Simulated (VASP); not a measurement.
# BaHCl (P4/nmm) in VASP: a series of runs, part 2 of 3

VASP 6.6.1.

### 4 Single point, r2SCAN

This run uses another cell than the first one, of 22.88 Å³/atom.

POSCAR reads:

```
BaHCl
1.0
    4.3737547300      0.0000000000      0.0000000000
    0.0000000000      4.3737547300      0.0000000000
    0.0000000000      0.0000000000      7.1754048200
Ba H Cl
2 2 2
Direct
    0.0000000000      0.5000000000      0.2074732400
    0.5000000000      0.0000000000      0.7925267600
    0.0000000000      0.0000000000      0.0000000000
    0.5000000000      0.5000000000      0.0000000000
    0.0000000000      0.5000000000      0.6543161300
    0.5000000000      0.0000000000      0.3456838700
```

INCAR.step1 reads:

```
SYSTEM = BaHCl
ALGO = Normal
EDIFF = 1E-4
ENCUT = 520
GGA = PE
ISMEAR = -1
LASPH = .TRUE.
LCHARG = .FALSE.
LREAL = .FALSE.
LWAVE = .TRUE.
NBANDS = 27
NELM = 60
PREC = Accurate
SIGMA = 0.02
```

INCAR.step2 reads:

```
SYSTEM = BaHCl
ALGO = Normal
EDIFF = 1E-7
ENCUT = 520
ISIF = 2
ISMEAR = -1
ISTART = 1
LASPH = .TRUE.
LCHARG = .TRUE.
LELF = .TRUE.
LMIXTAU = .TRUE.
LREAL = .FALSE.
LVHAR = .TRUE.
LWAVE = .FALSE.
METAGGA = R2SCAN
NBANDS = 27
NELM = 60
PREC = Accurate
SIGMA = 0.02
```

KPOINTS reads:

```
k-points
0
G
  6 6 4
  0 0 0
```

Potentials or basis: VASP PAW PBE potentials, release 64 (Ba_sv, H, Cl).

Run with:

```console
cat potpaw_PBE.64/Ba_sv/POTCAR potpaw_PBE.64/H/POTCAR potpaw_PBE.64/Cl/POTCAR > POTCAR
cp INCAR.step1 INCAR
mpirun -np 1 vasp_std > vasp.out
cp INCAR.step2 INCAR
mpirun -np 1 vasp_std > vasp.out
```

OUTCAR:

```text
SYSTEM = BaHCl
   EDIFF = 1E-7
   ENCUT = 520
   ISIF = 2
   ISMEAR = -1
   ISTART = 1
   LASPH = .TRUE.
   LREAL = .FALSE.
   METAGGA = R2SCAN
   NELM = 60
   PREC = Accurate

 ion  position               nearest neighbor table
   1  0.000  0.500  0.207-   3 2.65   4 2.65   3 2.65   4 2.65   5 3.21   6 3.25   6 3.25   6 3.25
                             6 3.25   2 4.29   2 4.29   2 4.29   2 4.29
   2  0.500  0.000  0.793-   3 2.65   4 2.65   4 2.65   3 2.65   6 3.21   5 3.25   5 3.25   5 3.25
                             5 3.25   1 4.29   1 4.29   1 4.29   1 4.29
   3  0.000  0.000  0.000-   1 2.65   2 2.65   1 2.65   2 2.65
   4  0.500  0.500  0.000-   1 2.65   2 2.65   2 2.65   1 2.65
   5  0.000  0.500  0.654-   1 3.21   2 3.25   2 3.25   2 3.25   2 3.25
   6  0.500  0.000  0.346-   2 3.21   1 3.25   1 3.25   1 3.25   1 3.25

  LATTYP: Found a simple tetragonal cell.
 ALAT       =     4.3737547300
 C/A-ratio  =     1.6405594879

  Lattice vectors:

 A1 = (   4.3737547300,   0.0000000000,   0.0000000000)
 A2 = (   0.0000000000,   4.3737547300,   0.0000000000)
 A3 = (   0.0000000000,   0.0000000000,   7.1754048200)

Analysis of symmetry for initial positions (statically):
=====================================================================
 Subroutine PRICEL returns:
 Original cell was already a primitive cell.

 Routine SETGRP: Setting up the symmetry group for a
 simple tetragonal supercell.

 Subroutine GETGRP returns: Found 16 space group operations
 (whereof  8 operations were pure point group operations)
 out of a pool of 16 trial point group operations.

The static configuration has the point symmetry D_2d.
 The point group associated with its full space group is D_4h.

Analysis of symmetry for dynamics (positions and initial velocities):
=====================================================================
 Subroutine PRICEL returns:
 Original cell was already a primitive cell.

 Routine SETGRP: Setting up the symmetry group for a
 simple tetragonal supercell.

 Subroutine GETGRP returns: Found 16 space group operations
 (whereof  8 operations were pure point group operations)
 out of a pool of 16 trial point group operations.

The dynamic configuration has the point symmetry D_2d.
 The point group associated with its full space group is D_4h.

 Subroutine INISYM returns: Found 16 space group operations
 (whereof  8 operations are pure point group operations),
 and found     1 'primitive' translations

----------------------------------------------------------------------------------------

                                     Primitive cell

  volume of cell :     137.2636

  direct lattice vectors                    reciprocal lattice vectors
     4.373754730  0.000000000  0.000000000     0.228636506  0.000000000  0.000000000
     0.000000000  4.373754730  0.000000000     0.000000000  0.228636506  0.000000000
     0.000000000  0.000000000  7.175404820     0.000000000  0.000000000  0.139364959

  length of vectors
     4.373754730  4.373754730  7.175404820     0.228636506  0.228636506  0.139364959

  position of ions in fractional coordinates (direct lattice)
     0.000000000  0.500000000  0.207473240
     0.500000000  0.000000000  0.792526760
     0.000000000  0.000000000  0.000000000
     0.500000000  0.500000000  0.000000000
     0.000000000  0.500000000  0.654316130
[... 41 lines left out ...]
  0.333333  0.000000  0.000000      4.000000
  0.500000  0.000000  0.000000      2.000000
  0.166667  0.166667  0.000000      4.000000
  0.333333  0.166667  0.000000      8.000000
[... 16 lines left out ...]
  0.333333  0.000000  0.500000      4.000000
  0.500000  0.000000  0.500000      2.000000
 [... further k-points ...]
   k-points           NKPTS =     30   k-points in BZ     NKDIM =     30   number of bands    NBANDS=     27
   number of dos      NEDOS =    301   number of ions     NIONS =      6
   total plane-waves  NPLWV =  69984
   dimension x,y,z NGX =    36 NGY =   36 NGZ =   54
   dimension x,y,z NGXF=    72 NGYF=   72 NGZF=  108
   ions per type =               2   2   2
   NGX,Y,Z   is equivalent  to a cutoff of  13.68, 13.68, 12.51 a.u.
   NGXF,Y,Z  is equivalent  to a cutoff of  27.37, 27.37, 25.02 a.u.
 SYSTEM =  BaHCl
   PREC   = accura    normal or accurate (medium, high low for compatibility)
   ISTART =      1    job   : 0-new  1-cont  2-samecut
   ICHARG =      0    charge: 1-file 2-atom 10-const
   ISPIN  =      1    spin polarized calculation?
   LNONCOLLINEAR =      F non collinear calculations
   LSORBIT =      F    spin-orbit coupling
   LASPH  =      T    aspherical Exc in radial PAW
   ENCUT  =  520.0 eV  38.22 Ry    6.18 a.u.   8.13  8.13 13.34*2*pi/ulx,y,z
   NELM   =     60;   NELMIN=  2; NELMDL=  0     # of ELM steps
   EDIFF  = 0.1E-06   stopping-criterion for ELM
   LREAL  =      F    real-space projection
   EDIFFG = 0.1E-05   stopping-criterion for IOM
   NSW    =      0    number of steps for IOM
   IBRION =     -1    ionic relax: 0-MD 1-quasi-New 2-CG
   NFREE  =      0    steps in history (QN), initial steepest desc. (CG)
   ISIF   =      2    stress and relaxation
   ISYM   =      2    0-nonsym 1-usesym 2-fastsym
   POTIM  = 0.5000    time-step for ionic-motion
   TEBEG  =    0.0;   TEEND  =   0.0 temperature during run
   PSTRESS=    0.0 pullay stress
   NELECT =      36.0000    total number of electrons
   NUPDOWN=      -1.0000    fix difference up-down
   EMIN   =  10.00;   EMAX   =-10.00  energy-range for DOS
   EFERMI =   0.00;   METHOD = LEGACY
   ISMEAR =    -1;   SIGMA  =   0.02  broadening in eV -4-tet -1-fermi 0-gaus
   EFERMI_NEDOS =   21; number of points for ismear=-14 and -15
   IALGO  =     38    algorithm
   IMIX   =      4    mixing-type and parameters
     AMIX     =   0.40;   BMIX     =  1.00
     AMIX_MAG =   1.60;   BMIX_MAG =  1.00
  volume/ion in A,a.u.               =      22.88       154.38
  Fermi-wavevector in a.u.,A,eV,Ry     =   1.047910  1.980262 14.940762  1.098115
  Thomas-Fermi vector in A             =   2.182810
   LORBIT       =      0    0 simple, 1 ext, 2 COOP (PROOUT), +10 PAW based schemes
   METAGGA = R2SCAN    functional components
   LHFCALC =     F    Hartree Fock is set to
   AEXX    =    0.0000 exact exchange contribution
   IVDW    =     0    specifies the selected vdW correction
   LEPSILON=     F    determine dielectric tensor
   LRPA    =     F    only Hartree local field effects (RPA)
 non-spin polarized calculation
  energy-cutoff  :      520.00
  volume of cell :      137.26
 maximum number of plane-waves:      3736
 NGX is ok and might be reduce to    36
   NGX = 17   NGY = 17   NGZ = 27

 number of electron      36.0000000 magnetization

 Free energy of the ion-electron system (eV)
  ---------------------------------------------------
  ext. energy  EPLUGINS =         0.00000000
  ---------------------------------------------------
  free energy    TOTEN  =       -82.79971239 eV

  energy without entropy =      -82.79971239  energy(sigma->0) =      -82.79971239

 E-fermi :   1.1540     XC(G=0):  -9.1489

 val. band max:        0.6894407769   @ k =   0.0000   0.0000   0.5000
 cond. band min:       4.4317887764   @ k =   0.0000   0.0000   0.5000
 fundamental gap:      3.7423479995
 Fermi energy:         1.1539750701

 k-point     1 :       0.0000    0.0000    0.0000
  band No.  band energies     occupation
      1     -25.8308      2.00000
      2     -25.7708      2.00000
      3     -14.2130      2.00000
      4     -13.8850      2.00000
      5     -10.7798      2.00000
      6     -10.5779      2.00000
[... 709 lines left out ...]
     26       8.1213      0.00000
     27       8.7462      0.00000

 [... further k-points ...]

------------------------ aborting loop because EDIFF is reached ----------------------------------------

  FORCE on cell =-STRESS in cart. coord.  units (eV):
  Direction    XX          YY          ZZ          XY          YZ          ZX
  --------------------------------------------------------------------------------------
  -------------------------------------------------------------------------------------
  Total        1.0822379      1.0822379      1.0337928      0.0000000      0.0000000     -0.0000000
  in kB       12.6321733     12.6321733     12.0667091      0.0000000      0.0000000     -0.0000000
  external PRESSURE =      12.4436853 kB  Pullay stress =       0.0000000 kB

 VOLUME and BASIS-vectors are now :
 -----------------------------------------------------------------------------
  energy-cutoff  :      520.00
  volume of cell :      137.26
      direct lattice vectors                 reciprocal lattice vectors
     4.373754730  0.000000000  0.000000000     0.228636506  0.000000000  0.000000000
     0.000000000  4.373754730  0.000000000     0.000000000  0.228636506  0.000000000
     0.000000000  0.000000000  7.175404820     0.000000000  0.000000000  0.139364959

 POSITION                                       TOTAL-FORCE (eV/Angst)
 -----------------------------------------------------------------------------------
      0.00000      2.18688      1.48870        -0.000000     -0.000000      0.020003
      2.18688      0.00000      5.68670         0.000000     -0.000000     -0.020003
      0.00000      0.00000      0.00000        -0.000000     -0.000000      0.000000
      2.18688      2.18688      0.00000         0.000000      0.000000      0.000000
      0.00000      2.18688      4.69498         0.000000     -0.000000     -0.010423
      2.18688      0.00000      2.48042        -0.000000     -0.000000      0.010423
 -----------------------------------------------------------------------------------
    total drift:                                0.000000      0.000000     -0.000000

  FREE ENERGIE OF THE ION-ELECTRON SYSTEM (eV)
  ---------------------------------------------------
  free  energy   TOTEN  =       -82.7997123942 eV

  energy  without entropy=      -82.7997123942  energy(sigma->0) =      -82.79971239
```

It took 8.6 min on 1 thread of Oxide Virtual Turin-like, shared host; peak memory 0.3 GiB.

Results:

| Property | Result |
| --- | --- |
| Free energy | -82.7997 eV |
| Pressure | 1.2 GPa |
| Largest force | 0.020 eV/Å |
| Band gap on the k mesh | 3.74 eV |

Forces in eV/Å, atoms in the order of the input:
```
Ba   0.000  0.000  0.020
Ba   0.000  0.000 -0.020
H    0.000  0.000  0.000
H    0.000  0.000  0.000
Cl   0.000  0.000 -0.010
Cl   0.000  0.000  0.010
```

Levels at points of the mesh, in eV from the valence-band top:
| k point | band 15 | band 16 | band 17 | band 18 | band 19 | band 20 | band 21 | band 22 |
| --- | --- | --- | --- | --- | --- | --- | --- | --- |
| (0.00, 0.00, 0.00) | -1.92 | -1.92 | -0.80 | -0.49 | 4.30 | 4.97 | 5.49 | 5.49 |
| (0.50, 0.00, 0.00) | -2.22 | -2.22 | -0.33 | -0.33 | 5.31 | 5.31 | 5.67 | 5.67 |
| (0.50, 0.50, 0.00) | -2.03 | -2.03 | -0.37 | -0.37 | 4.89 | 4.89 | 7.75 | 7.75 |
| (0.00, 0.00, 0.50) | -1.90 | -1.90 | -0.46 | 0.00 | 3.74 | 4.98 | 5.74 | 5.74 |
| (0.50, 0.00, 0.50) | -2.28 | -2.28 | -0.17 | -0.17 | 5.48 | 5.48 | 6.27 | 6.27 |
| (0.50, 0.50, 0.50) | -2.01 | -2.01 | -0.36 | -0.36 | 5.88 | 5.88 | 6.86 | 6.86 |

Caveat: the PAW data sets were made with another functional, which shifts forces and pressure a little; spin-orbit coupling is left out, which moves the levels of the heavy elements.

(Continued in part 3 of 3.)
